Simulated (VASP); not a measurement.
# Bi2Se3 (Paraguanajuatite) (R-3m) in VASP: single point with LDA

Aim: the single point of Bi2Se3 (Paraguanajuatite) with LDA.

Everything below comes from runs of VASP 6.6.1. Logs are shortened: lines on timing, memory, paths and dates and some standing lists are left out, and cuts for length are marked.

## Step 1: The cell of the first run

Symmetry: R-3m, No. 166, trigonal system. Conventional cell: a = 4.143 Å, b = 4.143 Å, c = 28.636 Å, α = 90.00°, β = 90.00°, γ = 120.00°. Within 3.8 Å of Bi (site symmetry 3m) lie 6 Se at 2.86 to 3.06 Å. Within 4.0 Å of Se (site symmetry -3m) lie 6 Bi at 3.06 Å. Within 3.8 Å of Se (site symmetry 3m) lie 3 Bi at 2.86 Å and 3 Se at 3.53 Å.

## Step 2: Single point, LDA

INCAR

```
SYSTEM = Bi2Se3
ALGO = Normal
EDIFF = 1E-6
ENCUT = 520
GGA = CA
ISIF = 2
ISMEAR = 0
LASPH = .TRUE.
LCHARG = .FALSE.
LREAL = .FALSE.
LUSENCCL = .FALSE.
LWAVE = .FALSE.
NBANDS = 32
NELM = 100
PREC = Accurate
SIGMA = 0.01
```

KPOINTS

```
k-points
0
G
  6 6 6
  0 0 0
```

POSCAR

```
Bi2Se3
1.0
    2.0715000000      1.1959810826      9.5453333333
   -2.0715000000      1.1959810826      9.5453333333
    0.0000000000     -2.3919621653      9.5453333333
Bi Se
2 3
Direct
    0.4001288865      0.4001288865      0.4001288865
    0.5998711135      0.5998711135      0.5998711135
    0.0000000000      0.0000000000      0.0000000000
    0.2119783205      0.2119783205      0.2119783205
    0.7880216795      0.7880216795      0.7880216795
```

Potentials or basis: VASP PAW LDA potentials, release 64 (Bi_d, Se).

Started as:

```sh
> cat potpaw_LDA.64/Bi_d/POTCAR potpaw_LDA.64/Se/POTCAR > POTCAR
> mpirun -np 1 vasp_std > vasp.out
```

OUTCAR:

```text
SYSTEM = Bi2Se3
   EDIFF = 1E-6
   ENCUT = 520
   GGA = CA
   ISIF = 2
   ISMEAR = 0
   LASPH = .TRUE.
   LREAL = .FALSE.
   NELM = 100
   PREC = Accurate

 ion  position               nearest neighbor table
   1  0.400  0.400  0.400-   5 2.86   5 2.86   5 2.86   3 3.06   3 3.06   3 3.06
   2  0.600  0.600  0.600-   4 2.86   4 2.86   4 2.86   3 3.06   3 3.06   3 3.06
   3  0.000  0.000  0.000-   2 3.06   2 3.06   1 3.06   1 3.06   2 3.06   1 3.06
   4  0.212  0.212  0.212-   2 2.86   2 2.86   2 2.86
   5  0.788  0.788  0.788-   1 2.86   1 2.86   1 2.86

  LATTYP: Found a trigonal (rhomboedric) cell.
 ALAT       =     9.8404710987
 COS(alpha) =     0.9113725833

  Lattice vectors:

 A1 = (   2.0715000000,   1.1959810826,   9.5453333333)
 A2 = (  -2.0715000000,   1.1959810826,   9.5453333333)
 A3 = (   0.0000000000,  -2.3919621653,   9.5453333333)

Analysis of symmetry for initial positions (statically):
=====================================================================
 Subroutine PRICEL returns:
 Original cell was already a primitive cell.

 Routine SETGRP: Setting up the symmetry group for a
 trigonal (rhombohedral) supercell.

 Subroutine GETGRP returns: Found 12 space group operations
 (whereof 12 operations were pure point group operations)
 out of a pool of 12 trial point group operations.

The static configuration has the point symmetry D_3d.

Analysis of symmetry for dynamics (positions and initial velocities):
=====================================================================
 Subroutine PRICEL returns:
 Original cell was already a primitive cell.

 Routine SETGRP: Setting up the symmetry group for a
 trigonal (rhombohedral) supercell.

 Subroutine GETGRP returns: Found 12 space group operations
 (whereof 12 operations were pure point group operations)
 out of a pool of 12 trial point group operations.

The dynamic configuration has the point symmetry D_3d.

 Subroutine INISYM returns: Found 12 space group operations
 (whereof 12 operations are pure point group operations),
 and found     1 'primitive' translations

----------------------------------------------------------------------------------------

                                     Primitive cell

  volume of cell :     141.8899

  direct lattice vectors                    reciprocal lattice vectors
     2.071500000  1.195981083  9.545333333     0.241370987  0.139355604  0.034921078
    -2.071500000  1.195981083  9.545333333    -0.241370987  0.139355604  0.034921078
     0.000000000 -2.391962165  9.545333333     0.000000000 -0.278711209  0.034921078

  length of vectors
     9.840471099  9.840471099  9.840471099     0.280890405  0.280890405  0.280890405

  position of ions in fractional coordinates (direct lattice)
     0.400128886  0.400128886  0.400128886
     0.599871114  0.599871114  0.599871114
     0.000000000  0.000000000  0.000000000
     0.211978321  0.211978321  0.211978321
     0.788021679  0.788021679  0.788021679

  ion indices of the primitive-cell ions
   primitive index   ion index
                 1           1
                 2           2
                 3           3
                 4           4
                 5           5

----------------------------------------------------------------------------------------

 KPOINTS: k-points

Automatic generation of k-mesh.
 Grid dimensions read from file:
 generate k-points for:    6    6    6

 Generating k-lattice:

  Cartesian coordinates                     Fractional coordinates (reciprocal lattice)
     0.040228498  0.023225934  0.005820180     0.166666667 -0.000000000  0.000000000
    -0.040228498  0.023225934  0.005820180    -0.000000000  0.166666667  0.000000000
     0.000000000 -0.046451868  0.005820180     0.000000000  0.000000000  0.166666667

  Length of vectors
     0.046815068  0.046815068  0.046815068

  Shift w.r.t. Gamma in fractional coordinates (k-lattice)
     0.000000000  0.000000000  0.000000000

 Subroutine IBZKPT returns following result:
 ===========================================

 Found     32 irreducible k-points:

 Following reciprocal coordinates:
            Coordinates               Weight
  0.000000  0.000000  0.000000      1.000000
  0.166667  0.000000  0.000000      6.000000
  0.333333  0.000000  0.000000      6.000000
  0.500000  0.000000  0.000000      3.000000
  0.166667  0.166667  0.000000      6.000000
  0.333333  0.166667  0.000000     12.000000
[... 16 lines left out ...]
  0.500000  0.500000  0.166667      6.000000
 -0.333333  0.500000  0.166667     12.000000
 [... further k-points ...]
   k-points           NKPTS =     32   k-points in BZ     NKDIM =     32   number of bands    NBANDS=     32
   number of dos      NEDOS =    301   number of ions     NIONS =      5
   total plane-waves  NPLWV = 512000
   dimension x,y,z NGX =    80 NGY =   80 NGZ =   80
   dimension x,y,z NGXF=   160 NGYF=  160 NGZF=  160
   ions per type =               2   3
   NGX,Y,Z   is equivalent  to a cutoff of  13.52, 13.52, 13.52 a.u.
   NGXF,Y,Z  is equivalent  to a cutoff of  27.03, 27.03, 27.03 a.u.
 SYSTEM =  Bi2Se3
   PREC   = accura    normal or accurate (medium, high low for compatibility)
   ISTART =      0    job   : 0-new  1-cont  2-samecut
   ICHARG =      2    charge: 1-file 2-atom 10-const
   ISPIN  =      1    spin polarized calculation?
   LNONCOLLINEAR =      F non collinear calculations
   LSORBIT =      F    spin-orbit coupling
   LASPH  =      T    aspherical Exc in radial PAW
   ENCUT  =  520.0 eV  38.22 Ry    6.18 a.u.  18.30 18.30 18.30*2*pi/ulx,y,z
   NELM   =    100;   NELMIN=  2; NELMDL= -5     # of ELM steps
   EDIFF  = 0.1E-05   stopping-criterion for ELM
   LREAL  =      F    real-space projection
   EDIFFG = 0.1E-04   stopping-criterion for IOM
   NSW    =      0    number of steps for IOM
   IBRION =     -1    ionic relax: 0-MD 1-quasi-New 2-CG
   NFREE  =      0    steps in history (QN), initial steepest desc. (CG)
   ISIF   =      2    stress and relaxation
   ISYM   =      2    0-nonsym 1-usesym 2-fastsym
   POTIM  = 0.5000    time-step for ionic-motion
   TEBEG  =    0.0;   TEEND  =   0.0 temperature during run
   PSTRESS=    0.0 pullay stress
   NELECT =      48.0000    total number of electrons
   NUPDOWN=      -1.0000    fix difference up-down
   EMIN   =  10.00;   EMAX   =-10.00  energy-range for DOS
   EFERMI =   0.00;   METHOD = LEGACY
   ISMEAR =     0;   SIGMA  =   0.01  broadening in eV -4-tet -1-fermi 0-gaus
   EFERMI_NEDOS =   21; number of points for ismear=-14 and -15
   IALGO  =     38    algorithm
   IMIX   =      4    mixing-type and parameters
     AMIX     =   0.40;   BMIX     =  1.00
     AMIX_MAG =   1.60;   BMIX_MAG =  1.00
  volume/ion in A,a.u.               =      28.38       191.50
  Fermi-wavevector in a.u.,A,eV,Ry     =   1.140700  2.155610 17.703848  1.301196
  Thomas-Fermi vector in A             =   2.277401
   LORBIT       =      0    0 simple, 1 ext, 2 COOP (PROOUT), +10 PAW based schemes
   GGA     = CA    functional components
   LHFCALC =     F    Hartree Fock is set to
   AEXX    =    0.0000 exact exchange contribution
   IVDW    =     0    specifies the selected vdW correction
   LEPSILON=     F    determine dielectric tensor
   LRPA    =     F    only Hartree local field effects (RPA)
 non-spin polarized calculation
 Gauss-broadening in eV      SIGMA  =   0.01
  energy-cutoff  :      520.00
  volume of cell :      141.89
 maximum number of plane-waves:      3848
 NGX is ok and might be reduce to    80
   NGX = 37   NGY = 37   NGZ = 37

 number of electron      48.0000004 magnetization

 Free energy of the ion-electron system (eV)
  ---------------------------------------------------
  ext. energy  EPLUGINS =         0.00000000
  ---------------------------------------------------
  free energy    TOTEN  =       -23.40199692 eV

  energy without entropy =      -23.40199692  energy(sigma->0) =      -23.40199692

 E-fermi :   4.8859     XC(G=0):  -9.7977

 val. band max:        4.8412669741   @ k =   0.0000   0.0000   0.0000
 cond. band min:       4.9286000908   @ k =   0.0000   0.0000   0.0000
 fundamental gap:      0.0873331167
 Fermi energy:         4.8859040486

 k-point     1 :       0.0000    0.0000    0.0000
  band No.  band energies     occupation
      1     -18.2053      2.00000
      2     -18.2053      2.00000
      3     -18.2031      2.00000
      4     -18.2031      2.00000
      5     -18.1910      2.00000
      6     -18.1883      2.00000
[... 24 lines left out ...]
     31      10.6461      0.00000
     32      11.7706      0.00000

 k-point     2 :       0.1667    0.0000    0.0000
  band No.  band energies     occupation
      1     -18.2097      2.00000
      2     -18.2067      2.00000
      3     -18.1996      2.00000
      4     -18.1975      2.00000
      5     -18.1880      2.00000
      6     -18.1854      2.00000
[... 24 lines left out ...]
     31       9.8728      0.00000
     32      10.7724      0.00000

 k-point     3 :       0.3333    0.0000    0.0000
  band No.  band energies     occupation
      1     -18.2205      2.00000
      2     -18.2155      2.00000
      3     -18.1931      2.00000
      4     -18.1927      2.00000
      5     -18.1897      2.00000
      6     -18.1879      2.00000
[... 24 lines left out ...]
     31       9.2688      0.00000
     32      11.2312      0.00000

 k-point     4 :       0.5000    0.0000    0.0000
  band No.  band energies     occupation
      1     -18.2264      2.00000
      2     -18.2203      2.00000
      3     -18.1953      2.00000
      4     -18.1928      2.00000
      5     -18.1903      2.00000
      6     -18.1880      2.00000
[... 24 lines left out ...]
     31       9.0600      0.00000
     32      10.8693      0.00000

 k-point     5 :       0.1667    0.1667    0.0000
  band No.  band energies     occupation
      1     -18.2097      2.00000
      2     -18.2067      2.00000
      3     -18.1996      2.00000
      4     -18.1975      2.00000
      5     -18.1880      2.00000
      6     -18.1853      2.00000
[... 584 lines left out ...]
     31       9.6907      0.00000
     32      10.7539      0.00000

 k-point    22 :      -0.1667    0.3333    0.1667
  band No.  band energies     occupation
      1     -18.2194      2.00000
      2     -18.2148      2.00000
      3     -18.1974      2.00000
      4     -18.1920      2.00000
      5     -18.1907      2.00000
      6     -18.1868      2.00000
[... 24 lines left out ...]
     31       9.3386      0.00000
     32      11.6442      0.00000

 k-point    23 :       0.5000    0.5000    0.1667
  band No.  band energies     occupation
      1     -18.2204      2.00000
      2     -18.2156      2.00000
      3     -18.1931      2.00000
      4     -18.1927      2.00000
      5     -18.1897      2.00000
      6     -18.1879      2.00000
[... 24 lines left out ...]
     31       9.1760      0.00000
     32      11.0025      0.00000

 k-point    24 :      -0.3333    0.5000    0.1667
  band No.  band energies     occupation
      1     -18.2193      2.00000
      2     -18.2148      2.00000
      3     -18.1974      2.00000
      4     -18.1920      2.00000
      5     -18.1907      2.00000
      6     -18.1868      2.00000
[... 24 lines left out ...]
     31       9.7148      0.00000
     32      11.2421      0.00000

 [... further k-points ...]
[... 5 lines left out ...]
  --------------------------------------------------------------------------------------
  -------------------------------------------------------------------------------------
  Total       -1.4844828     -1.4844828     -1.4691647      0.0000000      0.0000000      0.0000000
  in kB      -16.7623216    -16.7623216    -16.5893538      0.0000000      0.0000000      0.0000000
  external PRESSURE =     -16.7046656 kB  Pullay stress =       0.0000000 kB

 VOLUME and BASIS-vectors are now :
 -----------------------------------------------------------------------------
  energy-cutoff  :      520.00
  volume of cell :      141.89
      direct lattice vectors                 reciprocal lattice vectors
     2.071500000  1.195981083  9.545333333     0.241370987  0.139355604  0.034921078
    -2.071500000  1.195981083  9.545333333    -0.241370987  0.139355604  0.034921078
     0.000000000 -2.391962165  9.545333333     0.000000000 -0.278711209  0.034921078

 POSITION                                       TOTAL-FORCE (eV/Angst)
 -----------------------------------------------------------------------------------
      0.00000     -0.00000     11.45809        -0.000000      0.000000     -0.011126
      0.00000     -0.00000     17.17791        -0.000000     -0.000000      0.011126
      0.00000      0.00000      0.00000         0.000000      0.000000      0.000000
      0.00000     -0.00000      6.07021        -0.000000     -0.000000      0.022911
      0.00000     -0.00000     22.56579        -0.000000      0.000000     -0.022911
 -----------------------------------------------------------------------------------
    total drift:                               -0.000000     -0.000000      0.000000

  FREE ENERGIE OF THE ION-ELECTRON SYSTEM (eV)
  ---------------------------------------------------
  free  energy   TOTEN  =       -23.4019969175 eV

  energy  without entropy=      -23.4019969175  energy(sigma->0) =      -23.40199692
```

Wall time 81 s (1 × NVIDIA H100 80GB with 1 thread of AMD EPYC 7R13 (Zen 3), shared host); peak memory 1.8 GiB.

What came out:

| Property | Result |
| --- | --- |
| Free energy | -23.4020 eV |
| Pressure | -1.7 GPa |
| Largest force | 0.023 eV/Å |
| Band gap on the k mesh | 0.09 eV, direct |

Forces on the atoms (eV/Å):
```
Bi   0.000  0.000 -0.011
Bi   0.000  0.000  0.011
Se   0.000  0.000  0.000
Se   0.000  0.000  0.023
Se   0.000  0.000 -0.023
```

Caveat: spin-orbit coupling is left out, which moves the levels of the heavy elements.
